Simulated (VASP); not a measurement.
Method: PW91 GGA, VASP's PBE PAW potentials (set 64) (plane waves; VASP). For the first row: Settings: 520 eV cut-off, 7×7×7 Γ-centred mesh, Gaussian smearing of 0.050 eV, potentials Cd Se.

```tsv
system	energy (eV/atom)
CdSe (zinc blende)	-2.7745
Cd atom	-0.0048
Se atom	-0.7841
```

Atoms are spin-polarised in a large box without symmetry, with the spin fixed by Hund's rule, and may not be in the lowest state of each functional; no zero-point energy is added.

### Question
What is the cohesive energy per atom of CdSe?

### Answer
The references average (1×(-0.0048) + 1×(-0.7841))/2 = -0.3945 eV, so the cohesive energy is -0.3945 − (-2.7745) = 2.380 eV/atom. Measured: 2.463 eV/atom (as given by A. S. Verma et al., Pramana (2010), arXiv:1001.1248).
